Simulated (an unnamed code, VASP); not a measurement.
# BP in two plane-wave programs, part 2 of 2

One calculation is typed for both programs; each brings its own data sets. How far apart do they land? Of the first pair: The structure shown is the start of the unnamed-code relaxation below; VASP solves that cell, so the two are compared at the walk's first step.

VASP 6.6.1 and the unnamed code.

So far: The structure; the unnamed code: relaxation, PBE0; VASP: single point, PBE0, start cell, pair 1.

### 3. VASP: single point, PBE0, start cell, pair 1 (continued)

Level of this step: PBE0; plane waves and PAW (B, P) (VASP).

Numbers of over 12 decimals in the logs are rounded to 6 here.

OUTCAR, selected parts (step 3):

```text
ion  position               nearest neighbor table
   1  0.667  0.333  0.500-   4 1.95   4 1.95   4 1.95   3 1.97
   2  0.333  0.667  0.000-   3 1.95   3 1.95   3 1.95   4 1.97
   3  0.667  0.333  0.875-   2 1.95   2 1.95   2 1.95   1 1.97
   4  0.333  0.667  0.375-   1 1.95   1 1.95   1 1.95   2 1.97

  LATTYP: Found a hexagonal cell.
 ALAT       =     3.1795290000
 C/A-ratio  =     1.6587422225

 Subroutine GETGRP returns: Found 12 space group operations
 (whereof  6 operations were pure point group operations)

The static configuration has the point symmetry C_3v.
 The point group associated with its full space group is C_6v.

 Found     15 irreducible k-points:

   k-points           NKPTS =     15   k-points in BZ     NKDIM =    100   number of bands    NBANDS=     14

   dimension x,y,z NGX =    24 NGY =   24 NGZ =   36
   dimension x,y,z NGXF=    48 NGYF=   48 NGZF=   72

   ENCUT  =  420.0 eV  30.87 Ry    5.56 a.u.   5.31  5.31  8.81*2*pi/ulx,y,z

   NELECT =      16.0000    total number of electrons

 k-points in reciprocal lattice and weights: Automatic mesh
   0.00000000  0.00000000  0.00000000       0.010
   0.20000000  0.00000000  0.00000000       0.060
   0.40000000  0.00000000  0.00000000       0.060
   0.20000000  0.20000000  0.00000000       0.060
   0.40000000  0.20000000  0.00000000       0.060
   0.00000000  0.00000000  0.25000000       0.020
   0.20000000  0.00000000  0.25000000       0.120
   0.40000000  0.00000000  0.25000000       0.120
   0.20000000  0.20000000  0.25000000       0.120
[...]
0.20000000  0.20000000  0.50000000       0.060
   0.40000000  0.20000000  0.50000000       0.060

  exchange ACFDT corr.  =         0.00000000  see jH, gK, PRB 81, 115126

 average (electrostatic) potential at core
       1 -21.1550       2 -21.1550       3 -77.2156       4 -77.2156

 E-fermi :   7.2522

 k-point     1 :       0.0000    0.0000    0.0000
  band No.  band energies     occupation
    ...
      4       4.7438      2.00000
      5       4.7438      2.00000
      6       6.6761      2.00000
      7       7.1202      2.00000
      8       7.1202      2.00000
      9      11.4771      0.00000
     10      11.4771      0.00000
     11      11.9747      0.00000
     12      12.0562      0.00000
     13      14.7749      0.00000
    ...

 k-point     2 :       0.2000    0.0000    0.0000
  band No.  band energies     occupation
    ...
      4       1.5038      2.00000
      5       3.6043      2.00000
      6       4.2436      2.00000
      7       5.6406      2.00000
      8       6.0834      2.00000
      9      10.8069      0.00000
     10      12.6967      0.00000
     11      12.9601      0.00000
     12      14.2964      0.00000
     13      14.5617      0.00000
    ...

 k-point     3 :       0.4000    0.0000    0.0000
  band No.  band energies     occupation
    ...
      4      -0.5533      2.00000
      5       0.1189      2.00000
      6       2.4154      2.00000
      7       3.1859      2.00000
      8       4.9582      2.00000
      9       9.9073      0.00000
     10      12.6468      0.00000
     11      13.3758      0.00000
     12      13.6267      0.00000
     13      15.0276      0.00000
    ...

  Total        0.0920629      0.0920629     -0.1742769     -0.0000000     -0.0000000      0.0000000
  in kB        3.1944579      3.1944581     -6.0471736     -0.0000006     -0.0000000      0.0000000
  external PRESSURE =       0.1139141 kB  Pullay stress =       0.0000000 kB

  energy-cutoff  :      420.00
  volume of cell :       46.17
      direct lattice vectors                 reciprocal lattice vectors
     3.179529000  0.000000000  0.000000000     0.314511992  0.181583633  0.000000000
    -1.589765000  2.753553000  0.000000000     0.000000000  0.363167152  0.000000000
     0.000000000  0.000000000  5.274019000     0.000000000  0.000000000  0.189608722

 POSITION                                       TOTAL-FORCE (eV/Angst)
 -----------------------------------------------------------------------------------
      1.58976      0.91785      2.63929        -0.000000      0.000000     -0.040227
      0.00000      1.83570      0.00228        -0.000000      0.000000     -0.040227
      1.58976      0.91785      4.61248         0.000000      0.000000      0.040227
      0.00000      1.83570      1.97548        -0.000000      0.000000      0.040227
 -----------------------------------------------------------------------------------
    total drift:                               -0.000172      0.000013     -0.000019

  FREE ENERGIE OF THE ION-ELECTRON SYSTEM (eV)
  ---------------------------------------------------
  free  energy   TOTEN  =       -31.4755604250 eV

  energy  without entropy=      -31.4755604250  energy(sigma->0) =      -31.47556042

 total charge
# of ion       s       p       d       tot
------------------------------------------
    1        0.669   1.292   0.000   1.960
    2        0.669   1.292   0.000   1.960
    3        0.989   1.600   0.000   2.589
    4        0.989   1.600   0.000   2.589
--------------------------------------------------
tot          3.315   5.784   0.000   9.099

[... 3 further parts left out ...]
```

The run ends at a pressure of 0.01 GPa, with forces up to 0.040 eV/Å.

### 4. Differences

Known differences besides the potentials themselves: exact exchange at q = 0 is treated differently, which shows on coarse meshes; VASP keeps PBE cores, the unnamed code makes them for the functional; fixed occupations in the unnamed code, narrow Gaussian smearing in VASP; VASP takes a coarser grid for exact exchange (PRECFOCK = Fast). Total energies have different zeros and are not compared.

Forces (eV/Å; atoms numbered as in POSCAR):

```tsv
atom	unnamed code x, y, z	VASP x, y, z
B1	0.000, 0.000, -0.039	0.000, 0.000, -0.040
B2	0.000, 0.000, -0.039	0.000, 0.000, -0.040
P3	0.000, 0.000, 0.039	0.000, 0.000, 0.040
P4	0.000, 0.000, 0.039	0.000, 0.000, 0.040
```

The forces differ by 0.8 meV/Å r.m.s., which is 3.4 % of the r.m.s. force of 0.023 eV/Å (both taken over all components).

### 5. The unnamed code: relaxation, PBE0

This run makes the geometry at which the two programs are then compared. The cell compared in this pair holds 46.33 Å³, against 46.17 Å³ for the pair before.

The structure compared here is the end of the unnamed-code relaxation.

This is the run of step 2 again, met here at its other cell.

### 6. VASP: single point, PBE0, relaxed cell, pair 2

The same cell, functional and mesh now go to VASP, with its own data sets.

The run reads the wave functions of an earlier VASP run, which isn't shown here.

INCAR

```
SYSTEM = BP
PREC = Accurate
ENCUT = 420
EDIFF = 1E-06
NELM = 100
ISMEAR = 0
SIGMA = 0.01
LREAL = .FALSE.
ALGO = Normal
LHFCALC = .TRUE.
AEXX = 0.25
GGA = PE
LASPH = .TRUE.
NBANDS = 14
PRECFOCK = Fast
LORBIT = 11
LWAVE = .FALSE.
LCHARG = .FALSE.
KPAR = 8
ISIF = 2
```

POSCAR

```
BP
1.0
    3.1855589670      0.0000000000      0.0000000000
   -1.5927794835      2.7587749907      0.0000000000
    0.0000000000      0.0000000000      5.2720545605
B P
2 2
Direct
    0.6666666667      0.3333333333      0.5001581304
    0.3333333333      0.6666666667      0.0001581304
    0.6666666667      0.3333333333      0.8748418696
    0.3333333333      0.6666666667      0.3748418696
```

KPOINTS

```
Automatic mesh
0
Gamma
5 5 4
0 0 0
```

PAW data sets: B and P (PBE family, release 64).

The run is started by

```bash
> mpirun -np 8 vasp_std
```

The program printed:

```text
[banner, memory and clock lines left out]
running    8 mpi-ranks, on    1 nodes
[...]
[... a notice as in an earlier step ...]

 LDA part: xc-table for (Slater+PW92), standard interpolation
 found WAVECAR, reading the header
 POSCAR, INCAR and KPOINTS ok, starting setup
[...]
reading WAVECAR
 the WAVECAR file was read successfully
 initial charge from wavefunction
 entering main loop
       N       E                     dE             d eps       ncg     rms          rms(c)
DAV:   1    -0.314705179359E+02   -0.31471E+02   -0.41111E-01   426   0.498E+00    0.222E+00
DAV:   2    -0.314765696101E+02   -0.60517E-02   -0.16680E-02   522   0.849E-01    0.157E+00
DAV:   3    -0.314760378230E+02    0.53179E-03   -0.46942E-04   522   0.175E-01    0.908E-01
DAV:   4    -0.314757793962E+02    0.25843E-03   -0.87545E-05   492   0.773E-02    0.514E-01
[...]
DAV:   8    -0.314756417571E+02    0.35100E-05   -0.98830E-07   270   0.819E-03    0.499E-02
DAV:   9    -0.314756406071E+02    0.11500E-05   -0.44380E-07   258   0.508E-03    0.274E-02
DAV:  10    -0.314756402444E+02    0.36277E-06   -0.13638E-07   228   0.284E-03
   1 F= -.31475640E+02 E0= -.31475640E+02  d E =-.120753E-23
```

Parts of OUTCAR (step 6):

```text
  Total       -0.1603633     -0.1603633     -0.1759595      0.0000000      0.0000000      0.0000000
  in kB       -5.5454106     -5.5454106     -6.0847315      0.0000000      0.0000000      0.0000000
  external PRESSURE =      -5.7251842 kB  Pullay stress =       0.0000000 kB

 POSITION                                       TOTAL-FORCE (eV/Angst)
 -----------------------------------------------------------------------------------
      1.59278      0.91959      2.63686        -0.000000      0.000000     -0.001263
     -0.00000      1.83918      0.00083         0.000000     -0.000000     -0.001263
      1.59278      0.91959      4.61221         0.000000      0.000000      0.001263
     -0.00000      1.83918      1.97619        -0.000000      0.000000      0.001263
 -----------------------------------------------------------------------------------
    total drift:                                0.000000     -0.000000     -0.000034

  FREE ENERGIE OF THE ION-ELECTRON SYSTEM (eV)
  ---------------------------------------------------
  free  energy   TOTEN  =       -31.4756402444 eV

  energy  without entropy=      -31.4756402444  energy(sigma->0) =      -31.47564024

[... 1 part as in an earlier step ...]

[... 2 further parts left out ...]
[key lines of the parts left out:]
E-fermi :   7.1317
```

The run ends at a pressure of -0.57 GPa, with forces up to 0.0013 eV/Å.

### 7. Side by side

What differs besides the data sets and the points named for the pairs above, as far as they apply: the unnamed code's pressure holds a Pulay correction, VASP's none. Total energies have different zeros and are not compared.

Both answers:

```tsv
quantity	unnamed code	VASP	difference
pressure (GPa)	0.00	-0.57	+0.58
gap on the k mesh (eV)	2.763	2.786	-0.024
```

A gap on the mesh is an upper bound, since the band edges may lie between its points.

### 8. Outcome

```json
{"r.m.s. force difference (single point, PBE0, start cell, pair 1)": "0.79 meV/Å", "difference in gap on the k mesh (single point, PBE0, relaxed cell, pair 2)": "-0.024 eV", "difference in pressure (single point, PBE0, relaxed cell, pair 2)": "0.58 GPa"}
```

**Reading.** The difference in pressure is 0.58 GPa (single point, PBE0, relaxed cell, pair 2), within the 1 GPa picked in this series as the mark of a large difference. How closely two codes agree says nothing of how well the functional describes the real material.

[Lines on the potential files, build, host, timing and source positions are cut from VASP's logs without a mark.]

[Logs are printed without paths, hosts, clocks, repeated set-up lines and the standing remarks that a program may print on its own settings, such as how far it seeks lower states.]

[Hosts, paths, dates, database ids (printed as entryN), source tags and the programs' standing remarks are cut or masked in the printed files.]

[VASP runs that did not converge can be left out without a line of their own.]
